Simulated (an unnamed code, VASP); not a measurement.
# InSe in two plane-wave programs

Aim: how closely do two programs agree when they are given the same cell, functional and k mesh? The cell is taken from a series of runs on this material, whose earlier steps may have relaxed, scaled, displaced or heated it; both programs get it as it stands.

Calculated with the unnamed code; plane waves, with VASP 6.6.1 beside it; HSE06.

## 1. The starting structure

The structure is hexagonal, space group P-6m2 (No. 187). Conventional cell: a = 3.975 Å, b = 3.975 Å, c = 16.264 Å, α = 90.00°, β = 90.00°, γ = 120.00°. In has 3 Se at 2.62 Å and 1 In at 2.74 Å nearest. Nearest to In lie 3 Se at 2.62 Å and 1 In at 2.74 Å. Se has 3 In at 2.62 Å nearest. Se has 3 In at 2.62 Å nearest. Farther neighbours and most contacts between anions are not listed.

Structure file:

```cif
data_structure
_symmetry_space_group_name_H-M 'P-6m2'
_symmetry_Int_Tables_number 187
_cell_length_a 3.9749
_cell_length_b 3.9749
_cell_length_c 16.2636
_cell_angle_alpha 90.000
_cell_angle_beta 90.000
_cell_angle_gamma 120.000
_cell_volume 222.53
loop_
_atom_site_label
_atom_site_type_symbol
_atom_site_symmetry_multiplicity
_atom_site_Wyckoff_symbol
_atom_site_fract_x
_atom_site_fract_y
_atom_site_fract_z
_atom_site_occupancy
In1 In 2 g 0.00000 0.00000 0.58430 1
In2 In 2 h 0.33333 0.66667 0.91570 1
Se1 Se 2 i 0.66667 0.33333 0.83783 1
Se2 Se 2 h 0.33333 0.66667 0.66210 1
```

## 2. The unnamed code: G0W0 gap, HSE06

The unnamed code runs on its default PAW (the set named soft_2) files.

Quasiparticle shifts depend on high empty states and on the cores, so they are the hardest test of two PAW sets.

Input file input.yaml:

```yaml
crystal:
  lattice:
    - [3.9748709455, 0.0, 0.0]
    - [-1.9874354728, 3.4423392156, 0.0]
    - [0.0, 0.0, 16.2636494814]
  atoms:
    - { symbol: In, position: [0.0, 0.0, 0.5842950809] }
    - { symbol: In, position: [0.0, 0.0, 0.4157049191] }
    - { symbol: In, position: [0.3333333333, 0.6666666667, 0.9156997426] }
    - { symbol: In, position: [0.3333333333, 0.6666666667, 0.0843002574] }
    - { symbol: Se, position: [0.6666666667, 0.3333333333, 0.8378264049] }
    - { symbol: Se, position: [0.6666666667, 0.3333333333, 0.1621735951] }
    - { symbol: Se, position: [0.3333333333, 0.6666666667, 0.6621026916] }
    - { symbol: Se, position: [0.3333333333, 0.6666666667, 0.3378973084] }
kpoints:
  mp_grid: { grid: [6, 6, 2] }
hamiltonian:
  xc: hse06
scf:
  occupations: { method: fixed }
gw:
  n_empty_bands: 389
  ecut_chi: 84
  qp_bands: [v2, c2]
  qp_kpoints: band_edges
  screening: { model: contour_deformation }
```

Launch:

```console
> dft run input.yaml --threads 3 --pin off --max-ram 92160MiB --backend cuda --events-out ev --progress --plain --runs-dir out --devices 1 --max-vram 13GiB
```

Numbers of over 12 decimals in the logs are rounded to 6 here.

The log of the run:

```text
GPUs: using 1 of 1 available (devices: 1).
Engine: dft, x86_64-unknown-linux-gnu
Pseudopotentials: kind: paw
Pseudopotential: In, paw, valence charge 13, recommended cutoff 420 eV (normal), In.paw
Pseudopotential: Se, paw, valence charge 16, recommended cutoff 420 eV (normal), Se.paw
Functional definition: HSE06
  parameter a = 0.25
  parameter omega = 0.11/bohr
  exchange = pbe_x - a*pbe_x_sr(omega) + a*exact_x_sr(omega)
  correlation = pbe_c
davidson cushion auto → on  (no smearing: the cushion is to keep the highest requested band from converging to the state above it; pin scf.eigensolver.cushion to override)
device memory: the entry about to start is reckoned to put 4.3 GiB on a device that reports 55.1 GiB free (of which the cap on the GPU budget leaves the run 13.0 GiB)
GPU FFT provider: cuFFT
GPU libraries: cuBLAS 13.8.2, cuFFT 12.4.0, cuSOLVER 12.3.4
Crystal: 8 atoms, lattice volume = 222.533 Å³
Basis set: ecut = 420 eV, 4387 PW (Γ)
Bands: 70, of which v1, the nominal top of the filled ones, is band 58 counted from 1 (57 counted from 0)
Symmetry: 12 space group operations
Space group: P-6m2 (ITA 187), of the structure as read, at distance tolerance 6.1e-5 Å
k-points: 14 of 72 (time reversal used)
Non-local potential: In, projectors of the file, l = 0: 2, l = 1: 2, l = 2: 2, l = 3: 2
Non-local potential: Se, projectors of the file, l = 0: 2, l = 1: 2, l = 2: 3, l = 3: 1
PAW form: soft (Blöchl's): semilocal exchange-correlation on the pseudo side does not see the compensation charge
PAW frozen core: In, regenerated for the run's functional, and the local potential with it (the file was generated under x = pbe(κ = 0.804, μ = 0.219515), c = pbe(β = 0.066725))
PAW frozen core: Se, regenerated for the run's functional, and the local potential with it (the file was generated under x = pbe(κ = 0.804, μ = 0.219515), c = pbe(β = 0.066725))
PAW one-centre angular grid: In, 590 points (default); XC on 64 Gauss nodes
PAW one-centre angular grid: Se, 590 points (default); XC on 64 Gauss nodes
Initial density: superposition of atomic densities (neutral atoms: chi_scale 0, normalization atom), corrected by the library's trained network
Initial wavefunctions: pseudopotential atomic-orbital guess
GPU buffer pool allocated for 87480 grid points (all kernels)
GPU transforms: local potential and band sums: pruned to the plane-wave sphere, on 25×27×120
Functional: x = pbe(κ = 0.804, μ = 0.219515), c = pbe(β = 0.066725), warm-up for x = pbe(κ = 0.804, μ = 0.219515) + 0.25 (exact − pbe) at short range (hse, ω = 0.207870 Å⁻¹), c = pbe(β = 0.066725); HSE06 as pw.x's `hse` composes it (authors' and Libxc's form: `xc: wpbeh`)
SCF iter   1: F=—  HF=-44271.535677 eV  |F-HF|=—  |Δ(HF+E_count)|=         —  Δρ=1.94e-3  dr2=2.48e-2  ethr=1.77e-3  ⟨swp⟩=9.7  Hψ=4168  notcnv=0
preconditioner: auto → none  [insulator: Δε(μ)=0.385 eV  Ē_g=14.132 eV  n_scr=66 (ndim 8)  ℏωp=21.7 eV  f_vac=0.064]
SCF iter   2: F=—  HF=-44271.541401 eV  |F-HF|=—  |Δ(HF+E_count)|=   5.72e-3  Δρ=1.74e-3  dr2=4.68e-2  ethr=2.14e-5  ⟨swp⟩=5.8  Hψ=3010  notcnv=0  defer=1
iter 3 solved again at ethr=6.64e-7 eV; its pass at ethr=2.14e-5 eV (dr2=7.71e-4 eV) is discarded
SCF iter   3: F=—  HF=-44271.532998 eV  |F-HF|=—  |Δ(HF+E_count)|=   8.40e-3  Δρ=3.78e-4  dr2=8.45e-4  ethr=6.64e-7  ⟨swp⟩=4.1  Hψ=5546  notcnv=0  defer=1
SCF iter   4: F=—  HF=-44271.533118 eV  |F-HF|=—  |Δ(HF+E_count)|=   1.20e-4  Δρ=2.01e-4  dr2=3.91e-4  ethr=6.64e-7  ⟨swp⟩=4.1  Hψ=2447  notcnv=0
SCF iter   5: F=—  HF=-44271.533119 eV  |F-HF|=—  |Δ(HF+E_count)|=   1.15e-6  Δρ=1.25e-4  dr2=1.01e-4  ethr=3.37e-7  ⟨swp⟩=4.1  Hψ=2400  notcnv=0
SCF iter   6: F=-44271.533141 eV  HF=-44271.533141 eV  |F-HF|=5.50e-8  |Δ(HF+E_count)|=   2.19e-5  Δρ=5.39e-5  dr2=1.32e-5  ethr=8.69e-8  ⟨swp⟩=3.1  Hψ=2319  notcnv=0
SCF 1 stopped early in 6 iterations: F = -44271.533141 eV  dr2 = 1.32e-5
  greatest PAW one-centre occupation: 1.000 electrons in one spin orbital (limit 2), on the Se atom at site 7 (counted from 0), in its partial waves of l = 2
device memory: the entry about to start is reckoned to put 5.1 GiB (of the 5.2 GiB reckoned in all, the device holds 0.1 GiB already) on a device that reports 54.9 GiB free (of which the cap on the GPU budget leaves the run 12.9 GiB)
GPU FFT provider: cuFFT
GPU libraries: cuBLAS 13.8.2, cuFFT 12.4.0, cuSOLVER 12.3.4
Initial density: handed on by an earlier stage of this run
Initial wavefunctions: those handed on with the density
GPU buffer pool allocated for 87480 grid points (all kernels)
GPU transforms: local potential and band sums: pruned to the plane-wave sphere, on 25×27×120
Functional: x = pbe(κ = 0.804, μ = 0.219515) + 0.25 (exact − pbe) at short range (hse, ω = 0.207870 Å⁻¹), c = pbe(β = 0.066725); HSE06 as pw.x's `hse` composes it (authors' and Libxc's form: `xc: wpbeh`)
[...]
Exchange-term sweep: 14 of 14 (spin, k) points
G₀W₀ screening: q 1/14
[... further progress lines ...]
hybrid SCF converged: 2 outer / 12 inner (+6 warm-up), last move |dexx| = 1.83e-6 eV, tail = 1.59e-7 eV
Stability not checked: this state was not tested for a lower state beside it, because the functional holds exact exchange (a hybrid, or Hartree-Fock), whose exchange loop this test does not read (fock_operator; see scf.lower_state_search)
Free energy (F): -44293.707542 eV
Frozen-core exchange: fock
Harris-Foulkes:  -44293.707542 eV  (|F-HF|=1.96e-8)
Internal energy: -44293.707542 eV  (E = F + TS)
E sigma→0 (E₀):  -44293.707542 eV
Fermi energy:    7.626468 eV
--- Per-component energies (eV) ---
  E_band       = -2046.155231
  E_kinetic    = 1447.508921
  E_local      = -15430.921704  (includes V_loc(G=0)·N_el)
  E_nonlocal   = -915.807507
  E_hartree    = 7139.782111
  E_xc         = -1019.061277
  E_vxc        = -632.779533  (∫ρ·V_xc dr)
  E_exx        = -402.763528  (= α·E_x^exact, valence–valence)
  E_paw        = -24142.070728  (= ΣΔE_a)
  E_vpaw       = 11.814048  (= ΣTr[D̂ρ^β])
  E_aug_tail   = -0.002267  (compensation charges beyond the density's cutoff)
  E_ewald      = -10968.132557
  E_core_change = -2.239005  (= ΣΔE_core)
  E_smearing   = -0.000000  (= −TS)
  E_closure    = 0.000000  (closes the sum)
  Σ components = -44293.707542   (vs F -44293.707542, Δ=0.00e0)
--- Band table (eV; the first three rows and the last of 14) ---
  k-point 0: bands = [... 54 lower, 6.1725, 6.2665, 6.2665, 7.6265, 8.7752, 10.2079, 10.4711, 10.5384, ... 1 higher]
  k-point 1: bands = [... 54 lower, 6.2289, 6.2289, 6.6442, 6.6888, 9.5372, 9.6348, 10.5240, 10.5558, ... 1 higher]
  k-point 2: bands = [... 54 lower, 5.8609, 5.9978, 6.2805, 7.3330, 10.0616, 10.6247, 10.9868, 11.1591, ... 1 higher]
  k-point 13: bands = [... 54 lower, 4.7044, 5.1163, 5.4643, 5.8538, 9.6300, 9.9092, 10.7400, 11.0806, ... 1 higher]
  guard bands above this table: 7 of the run's 70 bands. The solve was not asked for them (output.publish_guard_bands: true or output.eigenvalues: true publishes all)
--- G₀W₀: contour deformation, 7 samples at zero and on the imaginary axis and 1 off it, 72 q-points, 389 empty bands' worth ---
  eigenvalues of the whole cell's RPA ε∞ on this k-mesh (on a slab, of 1 + 4πα/V) = 6.4508, 6.4508, 7.1677; static W/v taken at q = 0 is 0.151895
  bands read: the sum over 447 bands ends inside a degenerate multiplet in 1 slot, whose members it reads at an even weight; the widest, k=0: bands 447 to 448 (counted from 1) at 1/2 each
  gw.qp_kpoints: band_edges: 11 of 14 stored k-points solved, in 1 pass; an edge of the gap read off the rows below is read off those points alone
    valence top: of the k-points left out ik 9 came nearest to being solved in a further pass, in band 57 (counted from 1, as in the quasiparticle table): it holds the edge there only if its correction is more favourable than any solved in that band by at least 0.947 eV; those differ by 0.197 eV
    conduction bottom: of the k-points left out ik 11 came nearest to being solved in a further pass, in band 59 (counted from 1, as in the quasiparticle table): it holds the edge there only if its correction is more favourable than any solved in that band by at least 0.939 eV; those differ by 0.250 eV
    ik  band        ε_KS         Σx   Σc(E_QP)       V_xc       Z   E_QP_lin       E_QP  E_QP is
     0    57      6.2665   -18.1689     1.7052   -16.3995  0.7820     6.2023     6.2024  root
     0    58      7.6265   -16.5098     1.0993   -15.2876  0.7915     7.5034     7.5036  root
     0    59      8.7752   -10.0477    -3.2599   -13.5253  0.8121     8.9934     8.9929  root
     0    60     10.2079   -10.3036    -3.5051   -14.0686  0.7973    10.4689    10.4679  root
     1    57      6.6442   -15.7185     1.0701   -14.4996  0.7868     6.4951     6.4955  root
     1    58      6.6888   -15.7511     1.0861   -14.5116  0.7868     6.5351     6.5354  root
     1    59      9.5372   -10.4897    -3.1844   -13.9047  0.8053     9.7684     9.7678  root
     1    60      9.6348   -10.5941    -3.1790   -14.0057  0.8041     9.8681     9.8674  root
     2    57      6.2805   -15.7155     1.4303   -14.0860  0.7833     6.0805     6.0812  root
     2    58      7.3330   -16.6133     1.2069   -15.2722  0.7892     7.1986     7.1989  root
     2    59     10.0616   -10.4739    -3.4386   -14.1750  0.8015    10.3249    10.3240  root
     2    60     10.6247   -10.6528    -3.6198   -14.5627  0.7930    10.9161    10.9148  root
     3    57      6.9241   -16.4460     1.3048   -14.9919  0.7867     6.7745     6.7748  root
     3    58      6.9368   -16.4770     1.3004   -15.0313  0.7869     6.7912     6.7915  root
     3    59     10.2764   -10.2724    -3.4931   -14.0213  0.7998    10.5330    10.5321  root
     3    60     10.2882   -10.2050    -3.4982   -13.9563  0.7999    10.5422    10.5413  root
     4    57      6.0701   -15.6818     1.4336   -14.0464  0.7818     5.8677     5.8684  root
     4    58      6.4437   -15.8098     1.3007   -14.3152  0.7874     6.2492     6.2497  root
     4    59      9.5802    -6.9908    -3.3649   -10.4147  0.8118     9.6392     9.6392  root
     4    60     10.0017    -9.6596    -3.5377   -13.4213  0.8045    10.2263    10.2257  root
     5    57      6.2462   -15.8012     1.3795   -14.2288  0.7840     6.0526     6.0532  root
     5    58      6.3277   -15.8716     1.3680   -14.3164  0.7848     6.1400     6.1405  root
     5    59      9.7615    -7.7421    -3.4160   -11.2621  0.8093     9.8656     9.8654  root
     5    60      9.8803    -7.5624    -3.4068   -11.0602  0.8080     9.9714     9.9712  root
[...]
12    57      5.4481   -14.9921     1.3765   -13.3545  0.7861     5.1858     5.1870  root
    12    58      5.6773   -15.4051     1.3879   -13.7893  0.7858     5.4486     5.4495  root
    12    59      9.7851    -6.8351    -3.2500   -10.1102  0.8073     9.8102     9.8102  root
    12    60      9.8072    -6.8587    -3.2639   -10.1560  0.8079     9.8406     9.8406  root
    13    57      5.4643   -15.0603     1.3840   -13.4175  0.7861     5.2045     5.2056  root
    13    58      5.8538   -16.0067     1.4844   -14.3319  0.7836     5.6628     5.6634  root
    13    59      9.6300    -6.8840    -3.2569   -10.1718  0.8095     9.6609     9.6609  root
    13    60      9.9092    -7.1203    -3.2547   -10.4187  0.8058     9.9529     9.9529  root
```

Wall time 1.8 min (1 × NVIDIA H100 80GB HBM3 (shared by up to 6 runs) with 3 threads of AMD EPYC 7R13 (Zen 3), shared host); peak memory 3.3 GiB.

In the SCF lines HF is the Harris–Foulkes energy and dr2 the Hartree energy of the density residual, in eV; the loop may stop once dr2 is under the threshold and the program's other checks hold. Hψ counts applications of the Hamiltonian.

(Continued in part 2 of 2.)

[Lines on the potential files, build, host, timing and source positions are cut from VASP's logs without a mark.]

[Logs are printed without paths, hosts, clocks, repeated set-up lines and the standing remarks that a program may print on its own settings, such as how far it seeks lower states.]

[Hosts, paths, dates, database ids (printed as entryN), source tags and the programs' standing remarks are cut or masked in the printed files.]

[VASP runs that did not converge can be left out without a line of their own.]
